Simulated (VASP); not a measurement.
# CuBiSeO: what each functional gives for the gap

How does the band gap of CuBiSeO depend on the functional? The starting structure is a cell with measured lattice constants from the literature and the atomic positions of a computed structure of the Materials Project. Cell and atoms stay as given. Meshes and data sets differ where the inputs say so.

Program: VASP 6.6.1. Level of theory: Kohn-Sham DFT with plane waves and PAW; 9 levels of theory, named at each step. Results are calculated unless marked as measured.

## Step 1: The starting structure

Symmetry: P4/nmm, No. 129, tetragonal system. Conventional cell: a = 3.922 Å, b = 3.922 Å, c = 8.913 Å, α = 90.00°, β = 90.00°, γ = 90.00°. Nearest to Bi lie 4 O at 2.32 Å and 4 Se at 3.24 Å. Nearest to Se lie 4 Cu at 2.49 Å and 4 Bi at 3.24 Å. Cu has 4 Se at 2.49 Å and 4 Cu at 2.77 Å nearest. Nearest to O lie 4 Bi at 2.32 Å. Farther neighbours and most contacts between anions are not listed.

Coordinates:

```xyz
8
Lattice="3.9221 0.0000 0.0000 0.0000 3.9221 0.0000 0.0000 0.0000 8.9133" Properties=species:S:1:pos:R:3 pbc="T T T"
Bi    1.9610    0.0000    1.2463
Bi    0.0000    1.9610    7.6670
Se    0.0000    1.9610    2.9162
Se    1.9610    0.0000    5.9971
Cu    1.9610    1.9610    4.4566
Cu    0.0000    0.0000    4.4566
O     0.0000    0.0000    0.0000
O     1.9610    1.9610    0.0000
```

## Step 2: Bands with LDA

LDA, the lowest rung, knows the local density alone.

Contents of INCAR:

```
SYSTEM = CuBiSeO
PREC = Accurate
ENCUT = 460
EDIFF = 1E-06
NELM = 100
ISMEAR = 0
SIGMA = 0.03
LREAL = .FALSE.
ALGO = Normal
GGA = CA
NBANDS = 59
LORBIT = 11
LWAVE = .FALSE.
LCHARG = .FALSE.
KPAR = 4
```

Contents of POSCAR:

```
CuBiSeO
1.0
    3.9221000000      0.0000000000      0.0000000000
    0.0000000000      3.9221000000      0.0000000000
    0.0000000000      0.0000000000      8.9133000000
Bi Se Cu O
2 2 2 2
Direct
    0.5000000000      0.0000000000      0.1398210000
    0.0000000000      0.5000000000      0.8601790000
    0.0000000000      0.5000000000      0.3271760000
    0.5000000000      0.0000000000      0.6728240000
    0.5000000000      0.5000000000      0.5000000000
    0.0000000000      0.0000000000      0.5000000000
    0.0000000000      0.0000000000      0.0000000000
    0.5000000000      0.5000000000      0.0000000000
```

Contents of KPOINTS:

```
Automatic mesh
0
Gamma
6 6 4
0 0 0
```

Contents of KPOINTS_OPT:

```
Line mode
8
Line-mode
Reciprocal
  0.00000000   0.00000000   0.00000000 GAMMA
  0.00000000   0.50000000   0.00000000 X

  0.00000000   0.50000000   0.00000000 X
  0.50000000   0.50000000   0.00000000 M

  0.50000000   0.50000000   0.00000000 M
  0.00000000   0.00000000   0.00000000 GAMMA

  0.00000000   0.00000000   0.00000000 GAMMA
  0.00000000   0.00000000   0.50000000 Z

  0.00000000   0.00000000   0.50000000 Z
  0.00000000   0.50000000   0.50000000 R

  0.00000000   0.50000000   0.50000000 R
  0.50000000   0.50000000   0.50000000 A

  0.50000000   0.50000000   0.50000000 A
  0.00000000   0.00000000   0.50000000 Z

  0.00000000   0.50000000   0.00000000 X
  0.00000000   0.50000000   0.50000000 R

  0.50000000   0.50000000   0.00000000 M
  0.50000000   0.50000000   0.50000000 A
```

PAW data sets: Bi_d, Se, Cu and O (LDA family, release 64).

Started as:

```console
$ mpirun -np 4 vasp_std
```

The program printed:

```text
[banner, memory and clock lines left out]
running    4 mpi-ranks, on    1 nodes
 distrk:  each k-point on    1 cores,    4 groups
 distr:  one band on    1 cores,    1 groups

 POSCAR found type information on POSCAR BiSeCuO
 POSCAR found :  4 types and       8 ions
 LDA part: xc-table for (Slater(with rela. corr.)+CA(PZ))
 , standard interpolation
 POSCAR, INCAR and KPOINTS ok, starting setup
 FFT: planning ... GRIDC
 FFT: planning ... GRID_SOFT
 FFT: planning ... GRID
 WAVECAR not read
 entering main loop
       N       E                     dE             d eps       ncg     rms          rms(c)
DAV:   1     0.846717474249E+03    0.84672E+03   -0.30813E+04  3597   0.153E+03
DAV:   2     0.103539950760E+03   -0.74318E+03   -0.69118E+03  3572   0.436E+02
DAV:   3    -0.393216031793E+02   -0.14286E+03   -0.13443E+03  4031   0.188E+02
DAV:   4    -0.487697318967E+02   -0.94481E+01   -0.93030E+01  4573   0.528E+01
DAV:   5    -0.491547338880E+02   -0.38500E+00   -0.38481E+00  5584   0.114E+01    0.156E+01
DAV:   6    -0.459591562580E+02    0.31956E+01   -0.27983E+01  5416   0.759E+01    0.101E+01
DAV:   7    -0.438012362770E+02    0.21579E+01   -0.90192E+00  4736   0.568E+01    0.359E+00
DAV:   8    -0.438253496874E+02   -0.24113E-01   -0.15208E+00  4928   0.494E+00    0.175E+00
DAV:   9    -0.437968638526E+02    0.28486E-01   -0.80877E-02  5469   0.289E+00    0.634E-01
DAV:  10    -0.437926194118E+02    0.42444E-02   -0.50682E-02  4776   0.338E+00    0.298E-01
DAV:  11    -0.437913924918E+02    0.12269E-02   -0.70297E-03  5501   0.139E+00    0.819E-02
DAV:  12    -0.437915381991E+02   -0.14571E-03   -0.13506E-03  5512   0.437E-01    0.582E-02
DAV:  13    -0.437914623080E+02    0.75891E-04   -0.34382E-04  5261   0.280E-01    0.968E-03
DAV:  14    -0.437914655713E+02   -0.32633E-05   -0.42918E-05  5072   0.444E-02    0.629E-03
DAV:  15    -0.437914656026E+02   -0.31308E-07   -0.39098E-06  4026   0.149E-02
   1 F= -.43791466E+02 E0= -.43791465E+02  d E =-.199820E-05
 Start KPOINTS_OPT (optional k-point list driver)
k-point batch [1-30\72]
       N       E                     dE             ncg
DAV:   1     0.190031351962E+05   -0.18047E+05     3607
DAV:   2    -0.283343971012E+04   -0.21837E+05     3548
DAV:   3    -0.709525877298E+04   -0.42618E+04     4017
DAV:   4    -0.737933927055E+04   -0.28408E+03     4578
DAV:   5    -0.739054118198E+04   -0.11202E+02     5480
DAV:   6    -0.739082051153E+04   -0.27933E+00     5378
DAV:   7    -0.739082953384E+04   -0.90223E-02     5504
DAV:   8    -0.739082993262E+04   -0.39878E-03     5581
DAV:   9    -0.739082994806E+04   -0.15437E-04     4504
DAV:  10    -0.739082994883E+04   -0.77402E-06     2733
[...]
k-point batch [61-72\72]
       N       E                     dE             ncg
DAV:   1     0.405378766751E+05   -0.20655E+05     1440
DAV:   2     0.317700013967E+05   -0.87679E+04     1448
DAV:   3     0.301092838032E+05   -0.16607E+04     1666
DAV:   4     0.300080535798E+05   -0.10123E+03     1848
DAV:   5     0.300039082559E+05   -0.41453E+01     2208
DAV:   6     0.300037962357E+05   -0.11202E+00     2165
DAV:   7     0.300037929442E+05   -0.32915E-02     2216
DAV:   8     0.300037928057E+05   -0.13850E-03     2269
DAV:   9     0.300037928006E+05   -0.50372E-05     1704
DAV:  10     0.300037928003E+05   -0.30385E-06     1168
```

Elapsed: 3.5 min, on 4 MPI ranks of AMD EPYC 7R43, shared host; peak memory 1.5 GiB.

Lines that name or quote the potential files are left out of all logs, and their timing lines are given in words.

From OUTCAR (step 2):

```text
ion  position               nearest neighbor table
   1  0.500  0.000  0.140-   7 2.32   8 2.32   8 2.32   7 2.32   3 3.24   3 3.24   3 3.24   3 3.24
                             2 3.73   2 3.73   2 3.73   2 3.73
   2  0.000  0.500  0.860-   7 2.32   8 2.32   7 2.32   8 2.32   4 3.24   4 3.24   4 3.24   4 3.24
                             1 3.73   1 3.73   1 3.73   1 3.73
   3  0.000  0.500  0.327-   5 2.49   6 2.49   6 2.49   5 2.49   1 3.24   1 3.24   1 3.24   1 3.24

  LATTYP: Found a simple tetragonal cell.
 ALAT       =     3.9221000000
 C/A-ratio  =     2.2725835649

 Subroutine GETGRP returns: Found 16 space group operations
 (whereof  8 operations were pure point group operations)

The static configuration has the point symmetry D_2d.
 The point group associated with its full space group is D_4h.

 Found     30 irreducible k-points:

   k-points           NKPTS =     30   k-points in BZ     NKDIM =     30   number of bands    NBANDS=     59

   dimension x,y,z NGX =    28 NGY =   28 NGZ =   64
   dimension x,y,z NGXF=    56 NGYF=   56 NGZF=  128

   ENCUT  =  460.0 eV  33.81 Ry    5.81 a.u.   6.86  6.86 15.59*2*pi/ulx,y,z

   NELECT =      76.0000    total number of electrons

 k-points in reciprocal lattice and weights: Automatic mesh
   0.00000000  0.00000000  0.00000000       0.007
   0.16666667  0.00000000  0.00000000       0.028
   0.33333333  0.00000000  0.00000000       0.028
   0.50000000  0.00000000  0.00000000       0.014
   0.16666667  0.16666667  0.00000000       0.028
   0.33333333  0.16666667  0.00000000       0.056
   0.50000000  0.16666667  0.00000000       0.028
   0.33333333  0.33333333  0.00000000       0.028
   0.50000000  0.33333333  0.00000000       0.028
[...]
0.50000000  0.33333333  0.50000000       0.028
   0.50000000  0.50000000  0.50000000       0.007

 average (electrostatic) potential at core
       1-104.7432       2-104.7432       3 -57.3849       4 -57.3849       5 -64.2806
       6 -64.2806       7 -69.9679       8 -69.9679

 E-fermi :   7.0972

 k-point     1 :       0.0000    0.0000    0.0000
  band No.  band energies     occupation
    ...
     34       5.5601      2.00000
     35       5.7323      2.00000
     36       6.2175      2.00000
     37       6.6121      2.00000
     38       6.6121      2.00000
     39       7.3050      0.00000
     40       7.9060      0.00000
     41      10.2056      0.00000
     42      10.2056      0.00000
     43      10.4410      0.00000
    ...

 k-point     2 :       0.1667    0.0000    0.0000
  band No.  band energies     occupation
    ...
     34       5.3625      2.00000
     35       5.9535      2.00000
     36       6.3715      2.00000
     37       6.5774      2.00000
     38       6.7092      2.00000
     39       8.1806      0.00000
     40       8.4760      0.00000
     41       9.0956      0.00000
     42      10.0591      0.00000
     43      10.1077      0.00000
    ...

 k-point     3 :       0.3333    0.0000    0.0000
  band No.  band energies     occupation
    ...
     34       5.0602      2.00000
     35       6.3268      2.00000
     36       6.3454      2.00000
     37       6.5709      2.00000
     38       6.8756      2.00000
     39       8.3900      0.00000
     40       9.2404      0.00000
     41       9.6746      0.00000
     42       9.7424      0.00000
     43       9.7981      0.00000
    ...

  Total       -3.9359724     -3.9359724     -3.1245547      0.0000000     -0.0000000      0.0000000
  in kB      -45.9924743    -45.9924743    -36.5109278      0.0000000     -0.0000000      0.0000000
  external PRESSURE =     -42.8319588 kB  Pullay stress =       0.0000000 kB

  energy-cutoff  :      460.00
  volume of cell :      137.11
      direct lattice vectors                 reciprocal lattice vectors
     3.922100000  0.000000000  0.000000000     0.254965452  0.000000000  0.000000000
     0.000000000  3.922100000  0.000000000     0.000000000  0.254965452  0.000000000
     0.000000000  0.000000000  8.913300000     0.000000000  0.000000000  0.112191893

 POSITION                                       TOTAL-FORCE (eV/Angst)
 -----------------------------------------------------------------------------------
      1.96105      0.00000      1.24627         0.000000     -0.000000      0.008595
      0.00000      1.96105      7.66703        -0.000000      0.000000     -0.008595
      0.00000      1.96105      2.91622        -0.000000      0.000000      0.195539
      1.96105      0.00000      5.99708        -0.000000     -0.000000     -0.195539
      1.96105      1.96105      4.45665        -0.000000     -0.000000      0.000000
      0.00000      0.00000      4.45665        -0.000000     -0.000000      0.000000
      0.00000      0.00000      0.00000        -0.000000     -0.000000      0.000000
      1.96105      1.96105      0.00000         0.000000     -0.000000      0.000000
 -----------------------------------------------------------------------------------
    total drift:                                0.000000      0.000000      0.000000

  FREE ENERGIE OF THE ION-ELECTRON SYSTEM (eV)
  ---------------------------------------------------
  free  energy   TOTEN  =       -43.7914656026 eV

  energy  without entropy=      -43.7914636044  energy(sigma->0) =      -43.79146460

 total charge
# of ion       s       p       d       tot
------------------------------------------
    1        1.635   0.907  10.010  12.552
    2        1.635   0.907  10.010  12.552
    3        1.449   2.356   0.051   3.856
    4        1.449   2.356   0.051   3.856
    5        0.355   0.327   9.282   9.964
    6        0.355   0.327   9.282   9.964
    7        1.577   3.385   0.000   4.962
    8        1.577   3.385   0.000   4.962
--------------------------------------------------
tot         10.032  13.951  38.687  62.670

[... 3 further parts left out ...]
```

Spin-orbit coupling is off here; with elements this heavy it can split and shift levels by tenths of an eV, and by up to about 1 eV where a band edge is a 6p state. At this level the cell is under a tension of 4.3 GPa, so at these settings it is away from equilibrium.

LDA gives a least gap of 0.140 eV, and a least direct gap of 0.190 eV. Read at the sampled points alone, a gap this small can hide bands that cross between them, as inverted bands do.

## Step 3: Bands with PBE

PBE, the usual starting point, adds the gradient of the density.

INCAR, as its differences from that of step 2:

```diff
@@ -9,3 +9,3 @@
 ALGO = Normal
-GGA = CA
+GGA = PE
 NBANDS = 59
```

POSCAR is that of step 2.

KPOINTS is that of step 2.

KPOINTS_OPT is that of step 2.

The projector-augmented-wave data sets are Bi_d, Se, Cu and O (PBE family, release 64).

Started as:

```console
$ mpirun -np 4 vasp_std
```

The program printed:

```text
[banner, memory and clock lines left out]
running    4 mpi-ranks, on    1 nodes
[...]
LDA part: xc-table for (Slater+PW92), standard interpolation
 POSCAR, INCAR and KPOINTS ok, starting setup
[...]
entering main loop
       N       E                     dE             d eps       ncg     rms          rms(c)
DAV:   1     0.852744902728E+03    0.85274E+03   -0.30906E+04  3583   0.152E+03
DAV:   2     0.108336552438E+03   -0.74441E+03   -0.69187E+03  3580   0.436E+02
DAV:   3    -0.331559636576E+02   -0.14149E+03   -0.13356E+03  4020   0.186E+02
DAV:   4    -0.423626581962E+02   -0.92067E+01   -0.90673E+01  4485   0.520E+01
[...]
DAV:  13    -0.373424667028E+02    0.93671E-04   -0.56527E-04  5061   0.359E-01    0.146E-02
DAV:  14    -0.373424714456E+02   -0.47427E-05   -0.73054E-05  5256   0.676E-02    0.781E-03
DAV:  15    -0.373424708890E+02    0.55656E-06   -0.89427E-06  4533   0.178E-02
   1 F= -.37342471E+02 E0= -.37342471E+02  d E =-.491081E-11
 Start KPOINTS_OPT (optional k-point list driver)
k-point batch [1-30\72]
       N       E                     dE             ncg
DAV:   1     0.193144462716E+05   -0.17735E+05     3620
DAV:   2    -0.250601843025E+04   -0.21820E+05     3548
DAV:   3    -0.673744837091E+04   -0.42314E+04     4014
DAV:   4    -0.701305229418E+04   -0.27560E+03     4536
[...]
DAV:   8    -0.702406874525E+04   -0.42696E-03     5664
DAV:   9    -0.702406875760E+04   -0.12348E-04     4344
DAV:  10    -0.702406875827E+04   -0.66714E-06     2712
[...]
k-point batch [61-72\72]
       N       E                     dE             ncg
DAV:   1     0.406730330935E+05   -0.20520E+05     1456
DAV:   2     0.319284715828E+05   -0.87446E+04     1440
DAV:   3     0.302567798471E+05   -0.16717E+04     1623
DAV:   4     0.301552484109E+05   -0.10153E+03     1824
[...]
DAV:   8     0.301511188518E+05   -0.15700E-03     2232
DAV:   9     0.301511188464E+05   -0.53617E-05     1824
DAV:  10     0.301511188461E+05   -0.28537E-06     1144
```

Elapsed: 3.4 min, on 4 MPI ranks; peak memory 1.5 GiB; 13 min of CPU time.

Parts of OUTCAR (step 3):

```text
  Total        2.9876256      2.9876256      3.2357692      0.0000000     -0.0000000      0.0000000
  in kB       34.9108893     34.9108893     37.8104869      0.0000000     -0.0000000      0.0000000
  external PRESSURE =      35.8774218 kB  Pullay stress =       0.0000000 kB

 POSITION                                       TOTAL-FORCE (eV/Angst)
 -----------------------------------------------------------------------------------
      1.96105      0.00000      1.24627        -0.000000      0.000000      0.454290
      0.00000      1.96105      7.66703         0.000000     -0.000000     -0.454290
      0.00000      1.96105      2.91622         0.000000     -0.000000     -0.203020
      1.96105      0.00000      5.99708         0.000000      0.000000      0.203020
      1.96105      1.96105      4.45665         0.000000      0.000000      0.000000
      0.00000      0.00000      4.45665         0.000000      0.000000      0.000000
      0.00000      0.00000      0.00000         0.000000     -0.000000      0.000000
      1.96105      1.96105      0.00000         0.000000      0.000000      0.000000
 -----------------------------------------------------------------------------------
    total drift:                                0.000000      0.000000      0.000000

  FREE ENERGIE OF THE ION-ELECTRON SYSTEM (eV)
  ---------------------------------------------------
  free  energy   TOTEN  =       -37.3424708890 eV

  energy  without entropy=      -37.3424708890  energy(sigma->0) =      -37.34247089

[... 2 parts as in an earlier step ...]

[... 1 further part left out ...]
[key lines of the parts left out:]
E-fermi :   7.3512
```

PBE gives a least gap of 0.257 eV, and a least direct gap of 0.312 eV. The least gap is +0.117 eV from that of LDA.

## Step 4: Bands with r2SCAN

r2SCAN adds the kinetic-energy density, costs more than a GGA and is run with LASPH.

INCAR, as its differences from that of step 3:

```diff
@@ -9,3 +9,4 @@
 ALGO = Normal
-GGA = PE
+METAGGA = R2SCAN
+LASPH = .TRUE.
 NBANDS = 59
```

POSCAR is that of step 3.

KPOINTS is that of step 3.

KPOINTS_OPT is that of step 3.

Started as:

```console
$ mpirun -np 4 vasp_std
```

The program printed:

```text
[banner, memory and clock lines left out]
running    4 mpi-ranks, on    1 nodes
[...]
|                                                                             |
|               ----> ADVICE to this user running VASP <----                  |
|                                                                             |
|     You enforced a specific xc type in the INCAR file but a different       |
|     [... a line on the potential file left out ...]
|     I HOPE YOU KNOW WHAT YOU ARE DOING!                                     |
|                                                                             |

 LDA part: xc-table for (None), standard interpolation
 POSCAR, INCAR and KPOINTS ok, starting setup
[...]
entering main loop
       N       E                     dE             d eps       ncg     rms          rms(c)
DAV:   1     0.712518901235E+03    0.71252E+03   -0.31712E+04  3575   0.156E+03
DAV:   2    -0.508725072471E+02   -0.76339E+03   -0.70983E+03  3580   0.445E+02
[...]
DAV:  15    -0.185065343104E+03    0.25149E-05   -0.28474E-05  4800   0.750E-02    0.247E-03
DAV:  16    -0.185065342570E+03    0.53370E-06   -0.30695E-06  3768   0.991E-03
   1 F= -.18506534E+03 E0= -.18506534E+03  d E =-.357331E-16
 Start KPOINTS_OPT (optional k-point list driver)
k-point batch [1-30\72]
       N       E                     dE             ncg
DAV:   1     0.191452990146E+05   -0.17905E+05     3612
DAV:   2    -0.349806535928E+04   -0.22643E+05     3556
DAV:   3    -0.791387326623E+04   -0.44158E+04     4009
DAV:   4    -0.819687380514E+04   -0.28300E+03     4509
[...]
DAV:   9    -0.820870021749E+04   -0.19174E-04     4560
DAV:  10    -0.820870021853E+04   -0.10348E-05     2800
DAV:  11    -0.820870021883E+04   -0.30182E-06     2704
[...]
k-point batch [61-72\72]
       N       E                     dE             ncg
DAV:   1     0.405950473539E+05   -0.20598E+05     1456
DAV:   2     0.315292136650E+05   -0.90658E+04     1432
DAV:   3     0.297851154180E+05   -0.17441E+04     1613
DAV:   4     0.296807144768E+05   -0.10440E+03     1808
[...]
DAV:   8     0.296761371294E+05   -0.18833E-03     2264
DAV:   9     0.296761371214E+05   -0.79612E-05     1904
DAV:  10     0.296761371210E+05   -0.39811E-06     1168
```

It took 7.2 min on 4 MPI ranks; peak memory 1.6 GiB.

Parts of OUTCAR (step 4):

```text
  Total        0.5999927      0.5999927      1.1220211      0.0000000     -0.0000000      0.0000000
  in kB        7.0110115      7.0110115     13.1109983      0.0000000     -0.0000000      0.0000000
  external PRESSURE =       9.0443405 kB  Pullay stress =       0.0000000 kB

 POSITION                                       TOTAL-FORCE (eV/Angst)
 -----------------------------------------------------------------------------------
      1.96105      0.00000      1.24627         0.000000     -0.000000      0.115998
      0.00000      1.96105      7.66703        -0.000000     -0.000000     -0.115998
      0.00000      1.96105      2.91622         0.000000     -0.000000     -0.044372
      1.96105      0.00000      5.99708        -0.000000     -0.000000      0.044372
      1.96105      1.96105      4.45665         0.000000      0.000000     -0.000000
      0.00000      0.00000      4.45665         0.000000     -0.000000     -0.000000
      0.00000      0.00000      0.00000         0.000000      0.000000     -0.000000
      1.96105      1.96105      0.00000         0.000000     -0.000000     -0.000000
 -----------------------------------------------------------------------------------
    total drift:                                0.000000      0.000000     -0.000000

  FREE ENERGIE OF THE ION-ELECTRON SYSTEM (eV)
  ---------------------------------------------------
  free  energy   TOTEN  =      -185.0653425703 eV

  energy  without entropy=     -185.0653425703  energy(sigma->0) =     -185.06534257

[... 2 parts as in an earlier step ...]

[... 1 further part left out ...]
[key lines of the parts left out:]
E-fermi :   7.2706
```

r2SCAN gives a least gap of 0.533 eV, and a least direct gap of 0.612 eV. The least gap is +0.393 eV from that of LDA.

(Part 1 of 3 ends here.)

[Lines on the potential files, build, host, timing and source positions are cut from VASP's logs without a mark.]

[Logs are printed without paths, hosts, clocks, repeated set-up lines and the standing remarks that a program may print on its own settings, such as how far it seeks lower states.]

[Hosts, paths, dates, database ids (printed as entryN), source tags and the programs' standing remarks are cut or masked in the printed files.]
